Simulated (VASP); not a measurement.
# HfMo2 (Fd-3m) in VASP: a series of runs, part 2 of 2

VASP 6.6.1.

## 4. Single point, PBEsol

The input, INCAR:

```
PREC = Accurate
ENCUT = 520
EDIFF = 1E-6
ISMEAR = -1
SIGMA = 0.1
LREAL = F
LASPH = T
NELM = 80
ALGO = Normal
ISIF = 2
LWAVE = F
LCHARG = F
GGA = PS
NBANDS = 47
```

The input, KPOINTS:

```
Automatic mesh
0
Gamma
  5 5 5
```

The input, POSCAR:

```
HfMo2
1.0
    0.0000000000      3.7775000000      3.7775000000
    3.7775000000      0.0000000000      3.7775000000
    3.7775000000      3.7775000000      0.0000000000
Hf Mo
2 4
Direct
    0.0000000000      0.0000000000      0.0000000000
    0.2500000000      0.2500000000      0.2500000000
    0.6250000000      0.6250000000      0.6250000000
    0.1250000000      0.6250000000      0.6250000000
    0.6250000000      0.6250000000      0.1250000000
    0.6250000000      0.1250000000      0.6250000000
```

Potentials or basis: VASP PAW PBE potentials, release 64 (Hf_pv, Mo_sv).

Started as:

```sh
$ cat potpaw_PBE.64/Hf_pv/POTCAR potpaw_PBE.64/Mo_sv/POTCAR > POTCAR
$ mpirun -np 1 vasp_std > vasp.out
```

OUTCAR:

```text
PREC = Accurate
   ENCUT = 520
   EDIFF = 1E-6
   ISMEAR = -1
   LREAL = F
   LASPH = T
   NELM = 80
   ISIF = 2
   GGA = PS

 ion  position               nearest neighbor table
   1  0.000  0.000  0.000-   3 3.13   5 3.13   6 3.13   3 3.13   4 3.13   5 3.13   3 3.13   4 3.13
                             6 3.13   4 3.13   5 3.13   6 3.13   2 3.27   2 3.27   2 3.27   2 3.27
   2  0.250  0.250  0.250-   4 3.13   5 3.13   6 3.13   3 3.13   4 3.13   6 3.13   3 3.13   4 3.13
                             5 3.13   3 3.13   5 3.13   6 3.13   1 3.27   1 3.27   1 3.27   1 3.27
   3  0.625  0.625  0.625-   4 2.67   5 2.67   6 2.67   5 2.67   6 2.67   4 2.67   1 3.13   2 3.13
                             1 3.13   2 3.13   1 3.13   2 3.13
   4  0.125  0.625  0.625-   3 2.67   5 2.67   6 2.67   3 2.67   5 2.67   6 2.67   2 3.13   1 3.13
                             1 3.13   2 3.13   2 3.13   1 3.13
   5  0.625  0.625  0.125-   3 2.67   3 2.67   4 2.67   6 2.67   6 2.67   4 2.67   1 3.13   2 3.13
                             1 3.13   2 3.13   1 3.13   2 3.13
   6  0.625  0.125  0.625-   3 2.67   5 2.67   3 2.67   4 2.67   5 2.67   4 2.67   2 3.13   1 3.13
                             2 3.13   2 3.13   1 3.13   1 3.13

  LATTYP: Found a face centered cubic cell.
 ALAT       =     7.5550000000

  Lattice vectors:

 A1 = (   0.0000000000,   3.7775000000,   3.7775000000)
 A2 = (   3.7775000000,   0.0000000000,   3.7775000000)
 A3 = (   3.7775000000,   3.7775000000,   0.0000000000)

Analysis of symmetry for initial positions (statically):
=====================================================================
 Subroutine PRICEL returns:
 Original cell was already a primitive cell.

 Routine SETGRP: Setting up the symmetry group for a
 face centered cubic supercell.

 Subroutine GETGRP returns: Found 48 space group operations
 (whereof 24 operations were pure point group operations)
 out of a pool of 48 trial point group operations.

The static configuration has the point symmetry T_d .
 The point group associated with its full space group is O_h .

Analysis of symmetry for dynamics (positions and initial velocities):
=====================================================================
 Subroutine PRICEL returns:
 Original cell was already a primitive cell.

 Routine SETGRP: Setting up the symmetry group for a
 face centered cubic supercell.

 Subroutine GETGRP returns: Found 48 space group operations
 (whereof 24 operations were pure point group operations)
 out of a pool of 48 trial point group operations.

The dynamic configuration has the point symmetry T_d .
 The point group associated with its full space group is O_h .

 Subroutine INISYM returns: Found 48 space group operations
 (whereof 24 operations are pure point group operations),
 and found     1 'primitive' translations

----------------------------------------------------------------------------------------

                                     Primitive cell

  volume of cell :     107.8061

  direct lattice vectors                    reciprocal lattice vectors
     0.000000000  3.777500000  3.777500000    -0.132362674  0.132362674  0.132362674
     3.777500000  0.000000000  3.777500000     0.132362674 -0.132362674  0.132362674
     3.777500000  3.777500000  0.000000000     0.132362674  0.132362674 -0.132362674

  length of vectors
     5.342191732  5.342191732  5.342191732     0.229258876  0.229258876  0.229258876

[... 50 lines left out ...]
 -0.400000  0.200000  0.000000     24.000000
 -0.200000  0.200000  0.000000     12.000000
  0.400000  0.400000  0.000000      6.000000
 -0.400000  0.400000  0.000000     12.000000
 -0.400000  0.400000  0.200000     24.000000
   k-points           NKPTS =     10   k-points in BZ     NKDIM =     10   number of bands    NBANDS=     47
   number of dos      NEDOS =    301   number of ions     NIONS =      6
   total plane-waves  NPLWV =  64000
   dimension x,y,z NGX =    40 NGY =   40 NGZ =   40
   dimension x,y,z NGXF=    80 NGYF=   80 NGZF=   80
   ions per type =               2   4
   NGX,Y,Z   is equivalent  to a cutoff of  12.45, 12.45, 12.45 a.u.
   NGXF,Y,Z  is equivalent  to a cutoff of  24.90, 24.90, 24.90 a.u.
 SYSTEM =  unknown system
   PREC   = accura    normal or accurate (medium, high low for compatibility)
   ISTART =      0    job   : 0-new  1-cont  2-samecut
   ICHARG =      2    charge: 1-file 2-atom 10-const
   ISPIN  =      1    spin polarized calculation?
   LNONCOLLINEAR =      F non collinear calculations
   LSORBIT =      F    spin-orbit coupling
   LASPH  =      T    aspherical Exc in radial PAW
   ENCUT  =  520.0 eV  38.22 Ry    6.18 a.u.   9.93  9.93  9.93*2*pi/ulx,y,z
   NELM   =     80;   NELMIN=  2; NELMDL= -5     # of ELM steps
   EDIFF  = 0.1E-05   stopping-criterion for ELM
   LREAL  =      F    real-space projection
   EDIFFG = 0.1E-04   stopping-criterion for IOM
   NSW    =      0    number of steps for IOM
   IBRION =     -1    ionic relax: 0-MD 1-quasi-New 2-CG
   NFREE  =      0    steps in history (QN), initial steepest desc. (CG)
   ISIF   =      2    stress and relaxation
   ISYM   =      2    0-nonsym 1-usesym 2-fastsym
   POTIM  = 0.5000    time-step for ionic-motion
   TEBEG  =    0.0;   TEEND  =   0.0 temperature during run
   PSTRESS=    0.0 pullay stress
   NELECT =      76.0000    total number of electrons
   NUPDOWN=      -1.0000    fix difference up-down
   EMIN   =  10.00;   EMAX   =-10.00  energy-range for DOS
   EFERMI =   0.00;   METHOD = LEGACY
   ISMEAR =    -1;   SIGMA  =   0.10  broadening in eV -4-tet -1-fermi 0-gaus
   EFERMI_NEDOS =   21; number of points for ismear=-14 and -15
   IALGO  =     38    algorithm
   IMIX   =      4    mixing-type and parameters
     AMIX     =   0.40;   BMIX     =  1.00
     AMIX_MAG =   1.60;   BMIX_MAG =  1.00
  volume/ion in A,a.u.               =      17.97       121.25
  Fermi-wavevector in a.u.,A,eV,Ry     =   1.457018  2.753365 28.883824  2.122901
  Thomas-Fermi vector in A             =   2.573868
   LORBIT       =      0    0 simple, 1 ext, 2 COOP (PROOUT), +10 PAW based schemes
   GGA     = PS    functional components
   LHFCALC =     F    Hartree Fock is set to
   AEXX    =    0.0000 exact exchange contribution
   IVDW    =     0    specifies the selected vdW correction
   LEPSILON=     F    determine dielectric tensor
   LRPA    =     F    only Hartree local field effects (RPA)
 non-spin polarized calculation
  energy-cutoff  :      520.00
  volume of cell :      107.81
 maximum number of plane-waves:      2924
   NGX = 19   NGY = 19   NGZ = 19

 number of electron      75.9999990 magnetization

 Free energy of the ion-electron system (eV)
  ---------------------------------------------------
  ext. energy  EPLUGINS =         0.00000000
  ---------------------------------------------------
  free energy    TOTEN  =       -69.08310070 eV

  energy without entropy =      -68.96624481  energy(sigma->0) =      -69.02467276

 E-fermi :   8.7445     XC(G=0): -12.6132

 val. band max:        8.7130095444   @ k =   0.4000   0.2000   0.0000
 cond. band min:       8.8582394580   @ k =  -0.4000   0.4000   0.0000
 fundamental gap:      0.1452299136
 Fermi energy:         8.7445298614

 k-point     1 :       0.0000    0.0000    0.0000
  band No.  band energies     occupation
      1     -51.8911      2.00000
      2     -51.5995      2.00000
      3     -51.5995      2.00000
      4     -51.5995      2.00000
      5     -27.1125      2.00000
      6     -26.2942      2.00000
[... 489 lines left out ...]
     46      11.5197      0.00000
     47      11.5327      0.00000

------------------------ aborting loop because EDIFF is reached ----------------------------------------

  FORCE on cell =-STRESS in cart. coord.  units (eV):
  Direction    XX          YY          ZZ          XY          YZ          ZX
  --------------------------------------------------------------------------------------
  -------------------------------------------------------------------------------------
  Total       -3.2905481     -3.2905481     -3.2905481      0.0000000      0.0000000      0.0000000
  in kB      -48.9029890    -48.9029890    -48.9029890      0.0000000      0.0000000      0.0000000
  external PRESSURE =     -48.9029890 kB  Pullay stress =       0.0000000 kB

 VOLUME and BASIS-vectors are now :
 -----------------------------------------------------------------------------
  energy-cutoff  :      520.00
  volume of cell :      107.81
      direct lattice vectors                 reciprocal lattice vectors
     0.000000000  3.777500000  3.777500000    -0.132362674  0.132362674  0.132362674
     3.777500000  0.000000000  3.777500000     0.132362674 -0.132362674  0.132362674
     3.777500000  3.777500000  0.000000000     0.132362674  0.132362674 -0.132362674

 POSITION                                       TOTAL-FORCE (eV/Angst)
 -----------------------------------------------------------------------------------
      0.00000      0.00000      0.00000         0.000000      0.000000      0.000000
      1.88875      1.88875      1.88875        -0.000000     -0.000000     -0.000000
      4.72187      4.72187      4.72187        -0.000000      0.000000      0.000000
      4.72187      2.83312      2.83312        -0.000000      0.000000     -0.000000
      2.83312      2.83312      4.72187        -0.000000      0.000000     -0.000000
      2.83312      4.72187      2.83312        -0.000000      0.000000      0.000000
 -----------------------------------------------------------------------------------
    total drift:                                0.000000      0.000000      0.000000

  FREE ENERGIE OF THE ION-ELECTRON SYSTEM (eV)
  ---------------------------------------------------
  free  energy   TOTEN  =       -69.0831007045 eV

  energy  without entropy=      -68.9662448120  energy(sigma->0) =      -69.02467276
```

Wall time 38 s (1 thread of AMD EPYC 9R45 (Zen 5), shared host); peak memory 0.22 GiB.

Results:

| Property | Result |
| --- | --- |
| Free energy | -69.0831 eV |
| Pressure | -4.9 GPa |
| Band gap on the k mesh | zero (bands 38 and 39 overlap by 1.28 eV) |

Levels at points of the mesh, in eV from the Fermi level:
| k point | band 36 | band 37 | band 38 | band 39 | band 40 | band 41 |
| --- | --- | --- | --- | --- | --- | --- |
| (0.00, 0.00, 0.00) | 0.41 | 0.41 | 0.93 | 0.93 | 0.93 | 1.45 |

Caveat: the cell stands under tension; the PAW data sets were made with another functional, which shifts forces and pressure a little; spin-orbit coupling is left out, which moves the levels of the heavy elements.

## 5. The runs side by side

```csv
level,potentials or basis,gap on the mesh (eV),pressure (GPa)
BLYP,"VASP PAW PBE potentials, release 64 (Hf_pv, Mo_sv)",none,8.6
LDA,"VASP PAW LDA potentials, release 64 (Hf_pv, Mo_sv)",none,-8.7
PBEsol,"VASP PAW PBE potentials, release 64 (Hf_pv, Mo_sv)",none,-4.9
```

Alike in all rows: task single point; no spin polarisation; cell as given; k mesh 5 × 5 × 5; cutoff (eV) 520; smearing fermi-dirac 0.1 eV.

Caveats: spin-orbit coupling is left out, which moves the levels of the heavy elements; the PAW data sets were made with another functional, which shifts forces and pressure a little (at least some runs); the cell stands under tension (at least some runs); the cell stands under pressure (at least some runs).

Total energies depend on the potentials used, so only differences within one code and one set of settings carry meaning.
